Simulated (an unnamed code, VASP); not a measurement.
**K2Se: VASP beside the unnamed code**

One calculation is typed for both programs; each brings its own data sets and cutoff. How far apart do they land?

Program: the unnamed code. Level of theory: plane waves, with VASP 6.6.1 beside it; zone-centre phonons at LDA. Results are calculated unless marked as measured.

## 1. Starting point

Symmetry: Fm-3m, No. 225, cubic system. Conventional cell: a = 7.389 Å, b = 7.389 Å, c = 7.389 Å, α = 90.00°, β = 90.00°, γ = 90.00°. Nearest to Se lie 8 K at 3.20 Å. Nearest to K lie 4 Se at 3.20 Å. Farther neighbours and most contacts between anions are not listed.

## 2. VASP: zone-centre phonons, LDA

Second derivatives magnify differences that forces hide, and they need a tight electronic threshold.

Lines of VASP's logs that name or quote its potential files are left out.

INCAR

```
SYSTEM = K2Se
PREC = Accurate
ENCUT = 500
EDIFF = 1E-08
NELM = 100
ISMEAR = 0
SIGMA = 0.03
LREAL = .FALSE.
ALGO = Normal
GGA = CA
NBANDS = 18
LORBIT = 11
LWAVE = .FALSE.
LCHARG = .FALSE.
KPAR = 4
IBRION = 8
LEPSILON = .TRUE.
LPEAD = .TRUE.
ISIF = 2
```

POSCAR

```
K2Se
1.0
    0.0000000000      3.6942757892      3.6942757892
    3.6942757892      0.0000000000      3.6942757892
    3.6942757892      3.6942757892      0.0000000000
Se K
1 2
Direct
    0.0000000000      0.0000000000      0.0000000000
    0.7500000000      0.7500000000      0.7500000000
    0.2500000000      0.2500000000      0.2500000000
```

KPOINTS

```
Automatic mesh
0
Gamma
10 10 10
0 0 0
```

PAW data sets: Se and K_sv (LDA family, release 64).

Command:

```sh
mpirun -np 4 vasp_std
```

Numbers of over 12 decimals in the logs are rounded to 6 here.

Output:

```text
[banner, memory and clock lines left out]
running    4 mpi-ranks, on    1 nodes
 distrk:  each k-point on    1 cores,    4 groups
 distr:  one band on    1 cores,    1 groups

 POSCAR found type information on POSCAR SeK
 POSCAR found :  2 types and       3 ions
 LDA part: xc-table for (Slater(with rela. corr.)+CA(PZ))
 , standard interpolation
 POSCAR, INCAR and KPOINTS ok, starting setup
 FFT: planning ... GRIDC
 FFT: planning ... GRID_SOFT
 FFT: planning ... GRID
 WAVECAR not read
 entering main loop
       N       E                     dE             d eps       ncg     rms          rms(c)
DAV:   1     0.156749013992E+03    0.15675E+03   -0.10826E+04  1692   0.113E+03
DAV:   2     0.256078678221E+01   -0.15419E+03   -0.14981E+03  1798   0.335E+02
DAV:   3    -0.106100192181E+02   -0.13171E+02   -0.13131E+02  3086   0.731E+01
DAV:   4    -0.109341222190E+02   -0.32410E+00   -0.32392E+00  2424   0.106E+01
DAV:   5    -0.109450432804E+02   -0.10921E-01   -0.10920E-01  2742   0.133E+00    0.594E+00
DAV:   6    -0.100059693344E+02    0.93907E+00   -0.22875E+00  2100   0.633E+00    0.479E+00
DAV:   7    -0.990226731743E+01    0.10370E+00   -0.93302E-01  2184   0.331E+00    0.325E+00
DAV:   8    -0.991977470334E+01   -0.17507E-01   -0.33807E-01  1834   0.261E+00    0.157E+00
DAV:   9    -0.989624584420E+01    0.23529E-01   -0.10059E-01  1926   0.118E+00    0.365E-01
DAV:  10    -0.989710811011E+01   -0.86227E-03   -0.97927E-03  2300   0.408E-01    0.107E-01
DAV:  11    -0.989722622632E+01   -0.11812E-03   -0.31181E-04  1988   0.809E-02    0.116E-01
DAV:  12    -0.989724161090E+01   -0.15385E-04   -0.50448E-05  2730   0.347E-02    0.570E-02
DAV:  13    -0.989721449135E+01    0.27120E-04   -0.15256E-04  2150   0.505E-02    0.124E-02
DAV:  14    -0.989721543807E+01   -0.94672E-06   -0.10998E-05  2258   0.172E-02    0.782E-03
DAV:  15    -0.989721559351E+01   -0.15543E-06   -0.92138E-07  2524   0.372E-03    0.397E-03
DAV:  16    -0.989721552439E+01    0.69115E-07   -0.20557E-07  1766   0.185E-03    0.919E-04
DAV:  17    -0.989721551841E+01    0.59815E-08   -0.71438E-08  1584   0.960E-04
   1 F= -.98972155E+01 E0= -.98972155E+01  d E =-.866488E-14
 Linear response reoptimize wavefunctions to high precision
DAV:   1    -0.989721551891E+01   -0.50227E-09   -0.51529E-09  1954   0.375E-04
DAV:   2    -0.989721551899E+01   -0.73214E-10   -0.26542E-10  1150   0.968E-05
 Linear response to external field (no local field effect), progress :
  Direction:   1
       N       E                     dE             d eps       ncg     rms          rms(c)
RMM:   1    -0.779548966420E+00   -0.77955E+00   -0.23554E+00  2140   0.455E+00
RMM:   2    -0.854586112637E+00   -0.75037E-01   -0.17413E-01  2307   0.134E+00
RMM:   3    -0.869895673614E+00   -0.15310E-01   -0.38035E-02  2633   0.497E-01
RMM:   4    -0.871910154420E+00   -0.20145E-02   -0.56378E-03  2642   0.167E-01
RMM:   5    -0.872148109752E+00   -0.23796E-03   -0.13834E-03  2687   0.739E-02
RMM:   6    -0.872192392139E+00   -0.44282E-04   -0.22149E-04  2748   0.292E-02
RMM:   7    -0.872198599033E+00   -0.62069E-05   -0.13136E-04  2669   0.130E-02
RMM:   8    -0.872200848134E+00   -0.22491E-05   -0.13286E-04  2491   0.577E-03
RMM:   9    -0.872201355158E+00   -0.50702E-06   -0.79668E-05  2320   0.279E-03
RMM:  10    -0.872201465552E+00   -0.11039E-06   -0.34600E-05  2044   0.141E-03
RMM:  11    -0.872201498428E+00   -0.32876E-07   -0.19769E-05  1591   0.871E-04
RMM:  12    -0.872201500338E+00   -0.19098E-08   -0.12031E-05  1361   0.638E-04
RMM:  13    -0.872201505652E+00   -0.53147E-08   -0.88134E-06  1188   0.540E-04
RMM:  14    -0.872201504495E+00    0.11573E-08   -0.72819E-06  1106   0.500E-04
RMM:  15    -0.872201506435E+00   -0.19396E-08   -0.65171E-06   975   0.482E-04
RMM:  16    -0.872201505047E+00    0.13874E-08   -0.61411E-06   883   0.476E-04
RMM:  17    -0.872201505698E+00   -0.65064E-09   -0.58544E-06   867   0.474E-04
 change of polarisation eV/A/(eV/A) component  1 :     1.744     0.148     0.048
 dielectric tensor                  component  1 :     4.130     0.266     0.087
 Linear response to external field (no local field effect), progress :
  Direction:   2
       N       E                     dE             d eps       ncg     rms          rms(c)
RMM:   1    -0.733558482345E+00   -0.73356E+00   -0.20812E+00  2135   0.449E+00
RMM:   2    -0.811268503937E+00   -0.77710E-01   -0.18570E-01  2280   0.134E+00
RMM:   3    -0.826853927490E+00   -0.15585E-01   -0.38589E-02  2597   0.502E-01
RMM:   4    -0.828904521936E+00   -0.20506E-02   -0.54167E-03  2634   0.167E-01
RMM:   5    -0.829147554378E+00   -0.24303E-03   -0.13848E-03  2679   0.753E-02
RMM:   6    -0.829192046234E+00   -0.44492E-04   -0.22787E-04  2691   0.297E-02
RMM:   7    -0.829198914007E+00   -0.68678E-05   -0.17352E-04  2690   0.135E-02
RMM:   8    -0.829201185695E+00   -0.22717E-05   -0.22819E-04  2450   0.599E-03
RMM:   9    -0.829201621163E+00   -0.43547E-06   -0.90426E-05  2283   0.297E-03
[...]
Direction:   1
       N       E                     dE             d eps       ncg     rms          rms(c)
RMM:   1    -0.761111370465E+00   -0.76111E+00   -0.22733E+00  4488   0.452E+00
RMM:   2    -0.827287619498E+00   -0.66176E-01   -0.16714E-01  4737   0.130E+00    0.228E+00
[...]
RMM:  14    -0.759014160639E+00    0.32448E-04   -0.36220E-05  7505   0.273E-03    0.509E-04
RMM:  15    -0.759003882311E+00    0.10278E-04   -0.22104E-05  8250   0.121E-03    0.310E-04
RMM:  16    -0.759004758662E+00   -0.87635E-06   -0.14474E-05  8558   0.724E-04    0.208E-04
RMM:  17    -0.759003885728E+00    0.87293E-06   -0.69453E-06  7994   0.528E-04    0.139E-04
RMM:  18    -0.759003916014E+00   -0.30286E-07    0.88664E-07  6892   0.425E-04    0.666E-05
RMM:  19    -0.759004262297E+00   -0.34628E-06    0.21331E-06  6297   0.385E-04    0.382E-05
RMM:  20    -0.759004399280E+00   -0.13698E-06    0.32502E-06  5674   0.366E-04    0.106E-05
RMM:  21    -0.759004496995E+00   -0.97715E-07    0.42390E-06  5145   0.355E-04    0.333E-06
 change of polarisation eV/A/(eV/A) component  2 :     0.062     1.359    -0.027
 dielectric tensor                  component  2 :     0.112     3.438    -0.049
 Linear response to external field, progress :
  Direction:   3
       N       E                     dE             d eps       ncg     rms          rms(c)
RMM:   1    -0.760629039114E+00   -0.76063E+00   -0.22682E+00  4507   0.453E+00
RMM:   2    -0.827274857713E+00   -0.66646E-01   -0.16594E-01  4766   0.130E+00    0.228E+00
RMM:   3    -0.723152472497E+00    0.10412E+00   -0.19165E-01  5515   0.182E+00    0.120E+00
RMM:   4    -0.734399423590E+00   -0.11247E-01   -0.14548E-01  7579   0.156E+00    0.281E-01
RMM:   5    -0.754417763510E+00   -0.20018E-01   -0.19125E-02  7607   0.571E-01    0.557E-02
RMM:   6    -0.757322640616E+00   -0.29049E-02   -0.75073E-03  8761   0.254E-01    0.490E-02
RMM:   7    -0.758775167660E+00   -0.14525E-02   -0.32025E-03  8197   0.122E-01    0.274E-02
RMM:   8    -0.758980554767E+00   -0.20539E-03   -0.18596E-03  9159   0.662E-02    0.149E-02
RMM:   9    -0.759032460567E+00   -0.51906E-04   -0.89143E-04  8234   0.375E-02    0.562E-03
RMM:  10    -0.759043841544E+00   -0.11381E-04   -0.45312E-04  9401   0.174E-02    0.389E-03
RMM:  11    -0.759035572384E+00    0.82692E-05   -0.29972E-04  9225   0.923E-03    0.120E-03
RMM:  12    -0.759027383527E+00    0.81889E-05   -0.14933E-04  9649   0.464E-03    0.131E-03
RMM:  13    -0.759049093579E+00   -0.21710E-04   -0.86591E-05  8317   0.297E-03    0.359E-03
RMM:  14    -0.759017063866E+00    0.32030E-04   -0.36192E-05  7513   0.273E-03    0.551E-04
RMM:  15    -0.759006623704E+00    0.10440E-04   -0.21598E-05  8235   0.122E-03    0.303E-04
RMM:  16    -0.759007320882E+00   -0.69718E-06   -0.10319E-05  8618   0.730E-04    0.207E-04
RMM:  17    -0.759006340577E+00    0.98031E-06   -0.11954E-05  8041   0.531E-04    0.138E-04
RMM:  18    -0.759006508268E+00   -0.16769E-06   -0.44110E-06  6899   0.427E-04    0.628E-05
RMM:  19    -0.759006763414E+00   -0.25515E-06   -0.33501E-06  6287   0.385E-04    0.380E-05
RMM:  20    -0.759006903901E+00   -0.14049E-06   -0.19506E-06  5650   0.367E-04    0.807E-06
 change of polarisation eV/A/(eV/A) component  3 :    -0.002     0.033     1.359
 dielectric tensor                  component  3 :    -0.003     0.059     3.438
 Linear response DOF=           2
 Linear response progress:
  Degree of freedom:   1/  2
       N       E                     dE             d eps       ncg     rms          rms(c)
RMM:   1    -0.919584580395E-01   -0.91958E-01    0.60308E-02  8109   0.999E-01
RMM:   2    -0.903804375456E-01    0.15780E-02   -0.32072E-03  6757   0.237E-01    0.116E-01
RMM:   3    -0.906687371987E-01   -0.28830E-03   -0.50923E-04  7128   0.866E-02    0.706E-02
RMM:   4    -0.911251455640E-01   -0.45641E-03   -0.24567E-04  6864   0.614E-02    0.131E-02
RMM:   5    -0.910675359003E-01    0.57610E-04   -0.43516E-05  7843   0.227E-02    0.721E-03
RMM:   6    -0.910842942332E-01   -0.16758E-04   -0.78778E-06  8200   0.882E-03    0.246E-03
RMM:   7    -0.910878916702E-01   -0.35974E-05   -0.15696E-06  8676   0.350E-03    0.133E-03
RMM:   8    -0.910869331540E-01    0.95852E-06   -0.67259E-09  8629   0.163E-03    0.206E-04
RMM:   9    -0.910867285921E-01    0.20456E-06    0.12219E-05  8874   0.843E-04    0.143E-04
RMM:  10    -0.910867430325E-01   -0.14440E-07   -0.90472E-07  9258   0.440E-04    0.528E-05
RMM:  11    -0.910866398054E-01    0.10323E-06    0.36218E-06  9180   0.244E-04    0.375E-05
RMM:  12    -0.910866762546E-01   -0.36449E-07   -0.49620E-07  9192   0.170E-04    0.113E-05
RMM:  13    -0.910866532161E-01    0.23038E-07    0.71544E-07  9754   0.121E-04    0.107E-05
RMM:  14    -0.910866501861E-01    0.30300E-08   -0.23806E-08  9103   0.977E-05    0.571E-06
 first order change of Fermi-energy  -0.18914E-01
 force on displaced ion       1 direction 1 :  -2.888   0.000   0.000
 Born effective charge ion    1 direction 1 :  -1.848   0.000   0.000
 Linear response progress:
  Degree of freedom:   2/  2
       N       E                     dE             d eps       ncg     rms          rms(c)
RMM:   1    -0.318053398411E+00   -0.31805E+00    0.24912E-01  9095   0.450E+00
RMM:   2    -0.311336919835E+00    0.67165E-02   -0.43651E-02 11734   0.123E+00    0.857E-02
RMM:   3    -0.313130898455E+00   -0.17940E-02   -0.49178E-03 13477   0.344E-01    0.485E-02
RMM:   4    -0.313246647000E+00   -0.11575E-03   -0.31440E-04 14877   0.766E-02    0.247E-02
RMM:   5    -0.313289212132E+00   -0.42565E-04   -0.42370E-05 14899   0.286E-02    0.310E-03
RMM:   6    -0.313281985815E+00    0.72263E-05   -0.89732E-06 15669   0.120E-02    0.253E-03
RMM:   7    -0.313278099246E+00    0.38866E-05   -0.23055E-06 15616   0.548E-03    0.146E-03
RMM:   8    -0.313269422823E+00    0.86764E-05   -0.14378E-06 15072   0.291E-03    0.459E-04
RMM:   9    -0.313271512677E+00   -0.20899E-05   -0.84685E-07 16009   0.170E-03    0.229E-04
RMM:  10    -0.313270426907E+00    0.10858E-05   -0.82966E-07 16262   0.973E-04    0.627E-05
RMM:  11    -0.313270058380E+00    0.36853E-06    0.43429E-07 16158   0.650E-04    0.471E-05
RMM:  12    -0.313270238653E+00   -0.18027E-06   -0.33520E-07 15935   0.482E-04    0.187E-05
RMM:  13    -0.313270201521E+00    0.37132E-07   -0.17185E-07 16487   0.392E-04    0.168E-05
RMM:  14    -0.313270237446E+00   -0.35925E-07   -0.99511E-08 16049   0.337E-04    0.261E-05
RMM:  15    -0.313270243440E+00   -0.59948E-08   -0.60530E-08 15733   0.309E-04    0.292E-05
 first order change of Fermi-energy   0.38796E-05
 force on displaced ion       2 direction 1 :  -1.977  -0.000  -0.000
 Born effective charge ion    2 direction 1 :   0.924   0.000   0.000
 Born effective charges drift removed
 Linear response finished
```

(Continued in part 2 of 2.)

[Lines on the potential files, build, host, timing and source positions are cut from VASP's logs without a mark.]

[Logs are printed without paths, hosts, clocks, repeated set-up lines and the standing remarks that a program may print on its own settings, such as how far it seeks lower states.]

[Hosts, paths, dates, database ids (printed as entryN), source tags and the programs' standing remarks are cut or masked in the printed files.]
